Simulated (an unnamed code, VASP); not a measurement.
## Cross-check of SiO2 between VASP and the unnamed code

Wanted: the spread between two codes on one cell, functional and k mesh. The cell is taken from a series of runs on this material, whose earlier steps may have relaxed or scaled it; both programs get it as it stands.

Method: plane waves, with VASP 6.6.1 beside it; G0W0 gap at LDA, in the unnamed code.

## (1) Set-up

It takes space group C2 (No. 5, monoclinic). The conventional cell has a = 6.961 Å, b = 7.792 Å, c = 5.284 Å, α = 90.00°, β = 101.58°, γ = 90.00°. Nearest to Si lie 4 O at 1.60 to 1.62 Å. O has 2 Si at 1.62 Å nearest. Nearest to O lie 2 Si at 1.62 Å. O has 2 Si at 1.60 Å nearest. Nearest to O lie 2 Si at 1.61 Å. Farther neighbours and most contacts between anions are not listed.

## (2) VASP: G0W0 gap, LDA

Quasiparticle shifts depend on high empty states and on the cores, so they are the hardest test of two PAW sets.

Lines of VASP's logs that name or quote its potential files are left out.

INCAR reads:

```
SYSTEM = SiO2
PREC = Accurate
ENCUT = 440
ISMEAR = 0
SIGMA = 0.01
LREAL = .FALSE.
GGA = CA
NBANDS = 562
ALGO = EVGW0
NELMGW = 1
ENCUTGW = 140
NOMEGA = 64
PRECFOCK = Fast
NBANDSGW = 32
LWAVE = .FALSE.
LCHARG = .FALSE.
```

POSCAR reads:

```
SiO2
1.0
    3.8960606544      2.2952976200      2.6165425814
   -3.8960606544      2.2952976200      2.6165425814
    0.0000000000     -4.5905952400      2.6165425814
Si O
3 6
Direct
    0.7179812758      0.2820187242      0.5000000000
    0.4961808557      0.7148964954      0.2835219099
    0.2851035046      0.5038191443      0.7164780901
    0.3055712689      0.6944287311      0.5000000000
    0.5065253686      0.3125294415      0.6955264100
    0.6874705585      0.4934746314      0.3044735900
    0.0043539251      0.3312598993      0.6644815655
    0.6687401007      0.9956460749      0.3355184345
    0.3280731420      0.6719268580      0.0000000000
```

KPOINTS reads:

```
Automatic mesh
0
Gamma
2 2 2
0 0 0
```

The projector-augmented-wave data sets are Si_GW and O_GW (LDA family, release 64).

Run with:

```sh
$ export OMP_NUM_THREADS=3
$ mpirun -np 1 vasp_std
```

Numbers of over 12 decimals in the logs are rounded to 6 here.

What it wrote:

```text
[banner, memory and clock lines left out]
running    1 mpi-ranks, on    1 nodes
 distrk:  each k-point on    1 cores,    1 groups
 distr:  one band on    1 cores,    1 groups
 Offloading initialized ...    1 GPUs detected
 POSCAR found type information on POSCAR SiO
 POSCAR found :  2 types and       9 ions
|                                                                             |
|           W    W    AA    RRRRR   N    N  II  N    N   GGGG   !!!           |
|           W    W   A  A   R    R  NN   N  II  NN   N  G    G  !!!           |
|           W    W  A    A  R    R  N N  N  II  N N  N  G       !!!           |
|           W WW W  AAAAAA  RRRRR   N  N N  II  N  N N  G  GGG   !            |
|           WW  WW  A    A  R   R   N   NN  II  N   NN  G    G                |
|           W    W  A    A  R    R  N    N  II  N    N   GGGG   !!!           |
|                                                                             |
|     The default for ENCUTGWSOFT is different in this version of VASP.       |
|     please manually set ENCUTGWSOFT =140 in the INCAR file.                 |
|                                                                             |

 LDA part: xc-table for (Slater(with rela. corr.)+CA(PZ))
 , standard interpolation
 found WAVECAR, reading the header
 POSCAR, INCAR and KPOINTS ok, starting setup
 FFT: planning ... GRIDC
 FFT: planning ... GRID_SOFT
 FFT: planning ... GRID
 reading WAVECAR
 the WAVECAR file was read successfully
 initial charge from wavefunction

 The Fermi energy was updated, please check that it is located mid-gap
 values below the HOMO (VB) or above the LUMO (CB) will cause erroneous energies
 E-fermi :   1.7249

 calculate exact exchange contribution
 the WAVEDER file was read successfully
energies w=
    0.000    0.000    0.501    0.000    1.001    0.000    1.499    0.000
    1.993    0.000    2.483    0.000    2.968    0.000    3.448    0.000
    3.922    0.000    4.389    0.000    4.850    0.000    5.305    0.000
    5.753    0.000    6.195    0.000    6.632    0.000    7.064    0.000
    7.491    0.000    7.914    0.000    8.334    0.000    8.752    0.000
    9.168    0.000    9.583    0.000    9.999    0.000   10.416    0.000
   10.834    0.000   11.257    0.000   11.683    0.000   12.115    0.000
   12.554    0.000   13.001    0.000   13.458    0.000   13.927    0.000
   14.409    0.000   14.906    0.000   15.422    0.000   15.957    0.000
   16.515    0.000   17.099    0.000   17.714    0.000   18.362    0.000
   19.049    0.000   19.781    0.000   20.565    0.000   21.407    0.000
   22.317    0.000   23.306    0.000   24.389    0.000   25.580    0.000
   26.901    0.000   28.376    0.000   30.036    0.000   31.922    0.000
   34.087    0.000   36.600    0.000   39.555    0.000   43.080    0.000
   47.361    0.000   52.668    0.000   59.417    0.000   68.283    0.000
   80.428    0.000   98.062    0.000  125.928    0.000  176.449    0.000
 responsefunction array rank=     544
 LDA part: xc-table for (Slater(with rela. corr.)+CA(PZ))
 , standard interpolation

 allocating  64 responsefunctions rank=   544
 shmem allocating  64 responsefunctions rank=   544
 response function shared by NCSHMEM nodes    1
 Doing            64  frequencies on each core in blocks of            64
NQ=   1    0.0000    0.0000    0.0000,
|.........|.........|.........|.........|.........|.........|.........|.........
 performed        422000 updates of chi_q(r,r)
 total number of BLAS operations        917.25 Gflops
NQ=   2    0.5000    0.0000    0.0000,
|.........|.........|.........|.........|.........|.........|.........|.........
 performed        916000 updates of chi_q(r,r)
 total number of BLAS operations       2003.12 Gflops
NQ=   3    0.5000    0.5000    0.0000,
|.........|.........|.........|.........|.........|.........|.........|.........
 performed       1338000 updates of chi_q(r,r)
 total number of BLAS operations       2988.49 Gflops
NQ=   4    0.0000    0.0000    0.5000,
|.........|.........|.........|.........|.........|.........|.........|.........
 performed       1760000 updates of chi_q(r,r)
 total number of BLAS operations       3930.56 Gflops
NQ=   5    0.5000    0.0000    0.5000,
|.........|.........|.........|.........|.........|.........|.........|.........
 performed       2254000 updates of chi_q(r,r)
 total number of BLAS operations       5033.06 Gflops
NQ=   6    0.5000    0.5000    0.5000,
|.........|.........|.........|.........|.........|.........|.........|.........
 performed       2676000 updates of chi_q(r,r)
 total number of BLAS operations       6033.09 Gflops
 resolving degeneracies of screened two electron integrals

 calculate QP shifts <psi_nk| G(iteration)W_0 |psi_nk>: iteration 1
 entering main loop
```

OUTCAR, selected parts (step 2):

```text
ion  position               nearest neighbor table
   1  0.718  0.282  0.500-   7 1.60   8 1.60   5 1.62   6 1.62   2 2.95   3 2.95   3 3.07   2 3.07

  LATTYP: Found a base centered monoclinic cell.
 ALAT       =     6.9612315705
 B/A-ratio  =     1.1193595889
 C/A-ratio  =     0.7590502628
 COS(beta)  =    -0.2006647127

 Subroutine GETGRP returns: Found  2 space group operations
 (whereof  2 operations were pure point group operations)

The static configuration has the point symmetry C_2 .

 Found      6 irreducible k-points:

   k-points           NKPTS =      6   k-points in BZ     NKDIM =      8   number of bands    NBANDS=    562

   dimension x,y,z NGX =    36 NGY =   36 NGZ =   36
   dimension x,y,z NGXF=    72 NGYF=   72 NGZF=   72

   ENCUT  =  440.0 eV  32.34 Ry    5.69 a.u.   8.94  8.94  9.04*2*pi/ulx,y,z

   NELECT =      48.0000    total number of electrons

  energy-cutoff  :      440.00
  volume of cell :      140.39
      direct lattice vectors                 reciprocal lattice vectors
     3.896060654  2.295297620  2.616542581     0.128334758  0.072612225  0.127394576
    -3.896060654  2.295297620  2.616542581    -0.128334758  0.072612225  0.127394576
     0.000000000 -4.590595240  2.616542581     0.000000000 -0.145224450  0.127394576

 k-points in reciprocal lattice and weights: Automatic mesh
   0.00000000  0.00000000  0.00000000       0.125
   0.50000000  0.00000000  0.00000000       0.250
   0.50000000  0.50000000  0.00000000       0.125
   0.00000000  0.00000000  0.50000000       0.125
   0.50000000  0.00000000  0.50000000       0.250
   0.50000000  0.50000000  0.50000000       0.125

 E-fermi :   1.7249

 QP shifts <psi_nk| G(iteration)W_0 |psi_nk>: iteration 1
 for sc-GW calculations column KS-energies equals QP-energies in previous step
 and V_xc(KS)=  KS-energies - (<T + V_ion + V_H > + <T+V_H+V_ion>^1  + <V_x>^1)
 k-point   1 :       0.0000    0.0000    0.0000
  band No.  KS-energies  QP-energies   sigma(KS)   V_xc(KS)     V^pw_x(r,r')   Z            occupation Imag(sigma)
    ...
     21      -1.9217      -3.8190     -21.5136     -19.1422     -25.2038       0.8001       2.0000       0.0550
     22      -1.4400      -3.2815     -21.6888     -19.3925     -25.2890       0.8020       2.0000       0.0545
     23      -1.4204      -3.2582     -21.7014     -19.4096     -25.3056       0.8019       2.0000       0.0546
     24      -1.0633      -2.8436     -22.0607     -19.8483     -25.6502       0.8047       2.0000       0.0548
     25       4.5131       5.9298      -7.5925      -9.2213      -4.7388       0.8697       0.0000      -0.0313
     26       7.9423       9.5493      -7.3479      -9.2088      -4.4828       0.8635       0.0000      -0.0355
     27       8.1078      10.2885      -9.1210     -11.6791      -5.3728       0.8524       0.0000      -0.0410
     28       8.3308      10.5702      -9.7174     -12.3609      -5.9504       0.8472       0.0000      -0.0421
    ...

 k-point   2 :       0.5000    0.0000    0.0000
  band No.  KS-energies  QP-energies   sigma(KS)   V_xc(KS)     V^pw_x(r,r')   Z            occupation Imag(sigma)
    ...
     21      -1.9691      -3.8666     -21.4261     -19.0558     -25.0907       0.8005       2.0000       0.0548
     22      -1.8880      -3.7815     -21.4741     -19.1092     -25.1308       0.8007       2.0000       0.0548
     23      -1.3766      -3.2090     -21.8328     -19.5478     -25.4655       0.8019       2.0000       0.0551
     24      -1.1122      -2.9101     -21.9953     -19.7577     -25.6078       0.8035       2.0000       0.0544
     25       6.1372       7.8251      -8.6433     -10.5927      -5.6194       0.8659       0.0000      -0.0327
     26       6.6235       8.0777      -7.5807      -9.2537      -4.9752       0.8692       0.0000      -0.0308
     27       7.6770       9.7327      -8.9732     -11.3823      -5.4409       0.8533       0.0000      -0.0392
     28       8.4471      10.5237      -9.0795     -11.5180      -5.5121       0.8516       0.0000      -0.0410
    ...

 k-point   3 :       0.5000    0.5000    0.0000
  band No.  KS-energies  QP-energies   sigma(KS)   V_xc(KS)     V^pw_x(r,r')   Z            occupation Imag(sigma)
    ...
     21      -2.0855      -3.9753     -21.3528     -18.9955     -24.9606       0.8017       2.0000       0.0545
     22      -1.9021      -3.7698     -21.5751     -19.2455     -25.1880       0.8017       2.0000       0.0544
     23      -1.5535      -3.3948     -21.6530     -19.3570     -25.2626       0.8020       2.0000       0.0546
     24      -1.2616      -3.0748     -21.8870     -19.6292     -25.4906       0.8031       2.0000       0.0545
     25       6.8533       8.4669      -7.9073      -9.7732      -4.9470       0.8648       0.0000      -0.0345
     26       7.3873       9.3030      -9.2474     -11.4874      -6.0673       0.8552       0.0000      -0.0364
     27       7.6716       9.3607      -8.1239     -10.0889      -5.2704       0.8596       0.0000      -0.0340
     28       8.0020       9.9545      -9.4800     -11.7674      -6.1595       0.8536       0.0000      -0.0391
    ...

 k-point   4 :       0.0000    0.0000    0.5000
  band No.  KS-energies  QP-energies   sigma(KS)   V_xc(KS)     V^pw_x(r,r')   Z            occupation Imag(sigma)
    ...
     21      -1.9848      -3.8867     -21.4183     -19.0423     -25.0844       0.8005       2.0000       0.0547
     22      -1.8672      -3.7660     -21.4708     -19.1008     -25.1192       0.8012       2.0000       0.0549
     23      -1.3143      -3.1395     -21.8571     -19.5823     -25.4857       0.8023       2.0000       0.0551
     24      -1.1152      -2.9088     -21.9847     -19.7519     -25.5961       0.8033       2.0000       0.0543
     25       6.1325       7.8044      -8.5505     -10.4803      -5.5389       0.8663       0.0000      -0.0328
     26       6.6092       8.0482      -7.5441      -9.1989      -4.9506       0.8696       0.0000      -0.0307
     27       7.7437       9.8220      -9.0890     -11.5265      -5.5291       0.8526       0.0000      -0.0394
     28       8.4929      10.5629      -9.0409     -11.4698      -5.4946       0.8523       0.0000      -0.0408
    ...

[... 2 further parts left out ...]
```

(Continued in part 2 of 2.)

[Lines on the potential files, build, host, timing and source positions are cut from VASP's logs without a mark.]

[Logs are printed without paths, hosts, clocks, repeated set-up lines and the standing remarks that a program may print on its own settings, such as how far it seeks lower states.]

[Hosts, paths, dates, database ids (printed as entryN), source tags and the programs' standing remarks are cut or masked in the printed files.]
